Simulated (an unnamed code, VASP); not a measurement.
## Cross-check of GeI2 between VASP and the unnamed code

Wanted: the spread between two codes on one cell, functional and k mesh. The cell is taken from a series of VASP runs on this material, whose earlier steps may have relaxed, scaled or displaced it; both programs get it as it stands. Other levels of theory on this material are compared in a session of their own.

Method: plane waves, with VASP 6.6.1 beside it; band structure at PBEsol, spin-orbit coupling, in the unnamed code.

### 1. The starting structure

It takes space group P-3m1 (No. 164, trigonal). Conventional cell: a = 4.130 Å, b = 4.130 Å, c = 6.790 Å, α = 90.00°, β = 90.00°, γ = 120.00°. Nearest to Ge lie 6 I at 2.96 Å. I has 3 Ge at 2.96 Å nearest. Farther neighbours and most contacts between anions are not listed.

As a file:

```cif
data_structure
_symmetry_space_group_name_H-M 'P-3m1'
_symmetry_Int_Tables_number 164
_cell_length_a 4.1300
_cell_length_b 4.1300
_cell_length_c 6.7900
_cell_angle_alpha 90.000
_cell_angle_beta 90.000
_cell_angle_gamma 120.000
_cell_volume 100.30
loop_
_atom_site_label
_atom_site_type_symbol
_atom_site_symmetry_multiplicity
_atom_site_Wyckoff_symbol
_atom_site_fract_x
_atom_site_fract_y
_atom_site_fract_z
_atom_site_occupancy
Ge1 Ge 1 a 0.00000 0.00000 0.00000 1
I1 I 2 d 0.33333 0.66667 0.25833 1
```

### 2. VASP: band structure, PBEsol, spin-orbit coupling

The same path points are solved in both programs, so levels can be compared one by one.

Lines of VASP's logs that name or quote its potential files are left out.

INCAR reads:

```
SYSTEM = GeI2
PREC = Accurate
ENCUT = 410
EDIFF = 1E-06
NELM = 100
ISMEAR = 0
SIGMA = 0.02
LREAL = .FALSE.
ALGO = Normal
GGA = PS
LNONCOLLINEAR = .TRUE.
MAGMOM = 0 0 0 0 0 0 0 0 0
NBANDS = 40
GGA_COMPAT = .FALSE.
LASPH = .TRUE.
LSORBIT = .TRUE.
LORBIT = 11
LWAVE = .FALSE.
LCHARG = .FALSE.
KPAR = 4
ISIF = 2
```

POSCAR reads:

```
GeI2
1.0
    4.1300000360      0.0000000000      0.0000000000
   -2.0650000180      3.5766849490      0.0000000000
    0.0000000000      0.0000000000      6.7900000000
Ge I
1 2
Direct
    0.0000000000      0.0000000000      0.0000000000
    0.3333333330      0.6666666670      0.2583347488
    0.6666666670      0.3333333330      0.7416652512
```

KPOINTS reads:

```
Automatic mesh
0
Gamma
8 8 4
0 0 0
```

KPOINTS_OPT reads:

```
Line mode
16
Line-mode
Reciprocal
  0.00000000   0.00000000   0.00000000 GAMMA
  0.50000000   0.00000000   0.00000000 M

  0.50000000   0.00000000   0.00000000 M
  0.33333333   0.33333333   0.00000000 K

  0.33333333   0.33333333   0.00000000 K
  0.00000000   0.00000000   0.00000000 GAMMA

  0.00000000   0.00000000   0.00000000 GAMMA
  0.00000000   0.00000000   0.50000000 A

  0.00000000   0.00000000   0.50000000 A
  0.50000000   0.00000000   0.50000000 L

  0.50000000   0.00000000   0.50000000 L
  0.33333333   0.33333333   0.50000000 H

  0.33333333   0.33333333   0.50000000 H
  0.00000000   0.00000000   0.50000000 A

  0.50000000   0.00000000   0.50000000 L
  0.50000000   0.00000000   0.00000000 M

  0.33333333   0.33333333   0.00000000 K
  0.33333333   0.33333333   0.50000000 H
```

Potentials, in the order of the species: Ge_d and I (PBE family, release 64).

The run is started by

```bash
$ mpirun -np 4 vasp_ncl
```

Numbers of over 12 decimals in the logs are rounded to 6 here.

What it wrote:

```text
[banner, memory and clock lines left out]
running    4 mpi-ranks, on    1 nodes
 distrk:  each k-point on    1 cores,    4 groups
 distr:  one band on    1 cores,    1 groups

 POSCAR found type information on POSCAR GeI
 POSCAR found :  2 types and       3 ions
|                                                                             |
|               ----> ADVICE to this user running VASP <----                  |
|                                                                             |
|     You enforced a specific xc type in the INCAR file but a different       |
|     [... a line on the potential file left out ...]
|     I HOPE YOU KNOW WHAT YOU ARE DOING!                                     |
|                                                                             |

 LDA part: xc-table for (Slater+PW92), standard interpolation
 POSCAR, INCAR and KPOINTS ok, starting setup
 FFT: planning ... GRIDC
 FFT: planning ... GRID_SOFT
 FFT: planning ... GRID
 WAVECAR not read
 entering main loop
       N       E                     dE             d eps       ncg     rms          rms(c)
DAV:   1     0.230065908864E+03    0.23007E+03   -0.10755E+04  3752   0.186E+03
DAV:   2     0.288301061209E+02   -0.20124E+03   -0.19072E+03  2968   0.574E+02
DAV:   3    -0.755655090851E+01   -0.36387E+02   -0.35801E+02  3320   0.142E+02
DAV:   4    -0.966576094663E+01   -0.21092E+01   -0.21053E+01  3360   0.430E+01
DAV:   5    -0.973868394372E+01   -0.72923E-01   -0.72917E-01  3680   0.768E+00    0.694E+00
DAV:   6    -0.970585515828E+01    0.32829E-01   -0.65490E-02  3936   0.251E+00    0.438E+00
DAV:   7    -0.970447360638E+01    0.13816E-02   -0.27438E-02  3592   0.889E-01    0.242E+00
DAV:   8    -0.970530622742E+01   -0.83262E-03   -0.37905E-03  3328   0.386E-01    0.235E-01
DAV:   9    -0.970505900092E+01    0.24723E-03   -0.71902E-04  3368   0.254E-01    0.126E-01
DAV:  10    -0.970507880834E+01   -0.19807E-04   -0.19696E-04  3312   0.775E-02    0.533E-02
DAV:  11    -0.970508574519E+01   -0.69368E-05   -0.13629E-05  3496   0.291E-02    0.171E-02
DAV:  12    -0.970508649292E+01   -0.74773E-06   -0.13269E-06  2824   0.103E-02
   1 F= -.97050865E+01 E0= -.97050865E+01  d E =-.730333E-21  mag=    -0.0000    -0.0000    -0.0000
 Start KPOINTS_OPT (optional k-point list driver)
k-point batch [1-35\144]
       N       E                     dE             ncg
DAV:   1     0.468211815599E+03   -0.19141E+05     3712
DAV:   2    -0.668642615020E+04   -0.71546E+04     3016
DAV:   3    -0.793955634246E+04   -0.12531E+04     3376
DAV:   4    -0.801021739254E+04   -0.70661E+02     3352
DAV:   5    -0.801267920501E+04   -0.24618E+01     3680
DAV:   6    -0.801275494371E+04   -0.75739E-01     3856
DAV:   7    -0.801275657834E+04   -0.16346E-02     3880
DAV:   8    -0.801275663814E+04   -0.59798E-04     3768
DAV:   9    -0.801275664068E+04   -0.25376E-05     2392
DAV:  10    -0.801275664085E+04   -0.17190E-06     2176
[...]
k-point batch [141-144\144]
       N       E                     dE             ncg
DAV:   1     0.217923828469E+05   -0.31467E+04      448
DAV:   2     0.209940030327E+05   -0.79838E+03      328
DAV:   3     0.208467164630E+05   -0.14729E+03      368
DAV:   4     0.208376487625E+05   -0.90677E+01      384
DAV:   5     0.208373384681E+05   -0.31029E+00      416
DAV:   6     0.208373273591E+05   -0.11109E-01      432
DAV:   7     0.208373269419E+05   -0.41718E-03      424
DAV:   8     0.208373269316E+05   -0.10280E-04      408
DAV:   9     0.208373269311E+05   -0.47788E-06      264
```

Hardware: 4 MPI ranks of Intel Xeon 6975P-C (Granite Rapids), shared host.

OUTCAR, selected parts (step 2):

```text
ion  position               nearest neighbor table
   1  0.000  0.000  0.000-   2 2.96   3 2.96   3 2.96   2 2.96   3 2.96   2 2.96
   2  0.333  0.667  0.258-   1 2.96   1 2.96   1 2.96
   3  0.667  0.333  0.742-   1 2.96   1 2.96   1 2.96

  LATTYP: Found a hexagonal cell.
 ALAT       =     4.1300000360
 C/A-ratio  =     1.6440677823

 Subroutine GETGRP returns: Found 12 space group operations
 (whereof 12 operations were pure point group operations)

The static configuration has the point symmetry D_3d.

 Found     35 irreducible k-points:

   k-points           NKPTS =     35   k-points in BZ     NKDIM =     35   number of bands    NBANDS=     40

   dimension x,y,z NGX =    28 NGY =   28 NGZ =   48
   dimension x,y,z NGXF=    56 NGYF=   56 NGZF=   96

   ENCUT  =  410.0 eV  30.13 Ry    5.49 a.u.   6.82  6.82 11.21*2*pi/ulx,y,z

   NELECT =      28.0000    total number of electrons

 k-points in reciprocal lattice and weights: Automatic mesh
   0.00000000  0.00000000  0.00000000       0.004
   0.12500000  0.00000000  0.00000000       0.023
   0.25000000  0.00000000  0.00000000       0.023
   0.37500000  0.00000000  0.00000000       0.023
   0.50000000  0.00000000  0.00000000       0.012
   0.12500000  0.12500000  0.00000000       0.023
   0.25000000  0.12500000  0.00000000       0.047
   0.37500000  0.12500000  0.00000000       0.047
   0.25000000  0.25000000  0.00000000       0.023
[...]
0.25000000  0.25000000  0.50000000       0.023
   0.37500000  0.25000000  0.50000000       0.023

 average (electrostatic) potential at core
       1 -74.9210       2 -91.6333       3 -91.6333

 E-fermi :   4.0709

 k-point     1 :       0.0000    0.0000    0.0000
  band No.  band energies     occupation
    ...
     24       2.8008      1.00000
     25       2.8229      1.00000
     26       2.8229      1.00000
     27       2.9430      1.00000
     28       2.9430      1.00000
     29       5.8535      0.00000
     30       5.8535      0.00000
     31       6.3426      0.00000
     32       6.3426      0.00000
     33       6.5715      0.00000
    ...

 k-point     2 :       0.1250    0.0000    0.0000
  band No.  band energies     occupation
    ...
     24       2.5146      1.00000
     25       3.0253      1.00000
     26       3.0253      1.00000
     27       3.6295      1.00000
     28       3.6295      1.00000
     29       6.0332      0.00000
     30       6.0332      0.00000
     31       6.4803      0.00000
     32       6.4803      0.00000
     33       6.6376      0.00000
    ...

 k-point     3 :       0.2500    0.0000    0.0000
  band No.  band energies     occupation
    ...
     24       2.2506      1.00000
     25       2.9160      1.00000
     26       2.9160      1.00000
     27       3.5632      1.00000
     28       3.5632      1.00000
     29       6.1271      0.00000
     30       6.1271      0.00000
     31       6.7840      0.00000
     32       6.7840      0.00000
     33       7.1861      0.00000
    ...

  Total        0.6041355      0.6041355      0.3229526      0.0000000      0.0000000      0.0000000
  in kB        9.6503801      9.6503801      5.1588018      0.0000000      0.0000000      0.0000000
  external PRESSURE =       8.1531873 kB  Pullay stress =       0.0000000 kB

  energy-cutoff  :      410.00
  volume of cell :      100.30
      direct lattice vectors                 reciprocal lattice vectors
     4.130000036  0.000000000  0.000000000     0.242130748  0.139794253  0.000000000
    -2.065000018  3.576684949  0.000000000     0.000000000  0.279588506  0.000000000
     0.000000000  0.000000000  6.790000000     0.000000000  0.000000000  0.147275405

 POSITION                                       TOTAL-FORCE (eV/Angst)
 -----------------------------------------------------------------------------------
      0.00000      0.00000      0.00000        -0.000000      0.000000      0.000000
     -0.00000      2.38446      1.75409         0.000000     -0.000000      0.018830
      2.06500      1.19223      5.03591        -0.000000      0.000000     -0.018830
 -----------------------------------------------------------------------------------
    total drift:                               -0.000000     -0.000000     -0.000000

  FREE ENERGIE OF THE ION-ELECTRON SYSTEM (eV)
  ---------------------------------------------------
  free  energy   TOTEN  =        -9.7050864929 eV

  energy  without entropy=       -9.7050864929  energy(sigma->0) =       -9.70508649

 Spin-Orbit-Coupling matrix elements
 Ion:    1  E_soc:     -0.0149781
 Ion:    2  E_soc:     -0.2768695
 Ion:    3  E_soc:     -0.2768695

 total charge
# of ion       s       p       d       tot
------------------------------------------
    1        1.394   0.662  10.021  12.077
    2        1.519   2.723   0.022   4.265
    3        1.519   2.723   0.022   4.265
--------------------------------------------------
tot          4.432   6.109  10.066  20.607

 magnetization (x)
# of ion       s       p       d       tot
------------------------------------------
    1        0.000  -0.000   0.000   0.000
    2       -0.000  -0.000  -0.000  -0.000
    3       -0.000  -0.000  -0.000  -0.000
--------------------------------------------------
tot         -0.000  -0.000  -0.000  -0.000

 magnetization (y)
# of ion       s       p       d       tot
------------------------------------------
    1        0.000   0.000  -0.000  -0.000
    2        0.000   0.000   0.000   0.000
    3        0.000   0.000  -0.000   0.000
--------------------------------------------------
tot          0.000   0.000   0.000   0.000

 magnetization (z)
# of ion       s       p       d       tot
------------------------------------------
    1       -0.000  -0.000  -0.000  -0.000
    2        0.000   0.000   0.000   0.000
    3        0.000   0.000   0.000   0.000
--------------------------------------------------
tot         -0.000  -0.000  -0.000  -0.000

[... 3 further parts left out ...]
```

The run ends at a pressure of 0.82 GPa, with forces up to 0.019 eV/Å.

(Continued in part 2 of 2.)

[Lines on the potential files, build, host, timing and source positions are cut from VASP's logs without a mark.]

[Logs are printed without paths, hosts, clocks, repeated set-up lines and the standing remarks that a program may print on its own settings, such as how far it seeks lower states.]

[Hosts, paths, dates, database ids (printed as entryN), source tags and the programs' standing remarks are cut or masked in the printed files.]
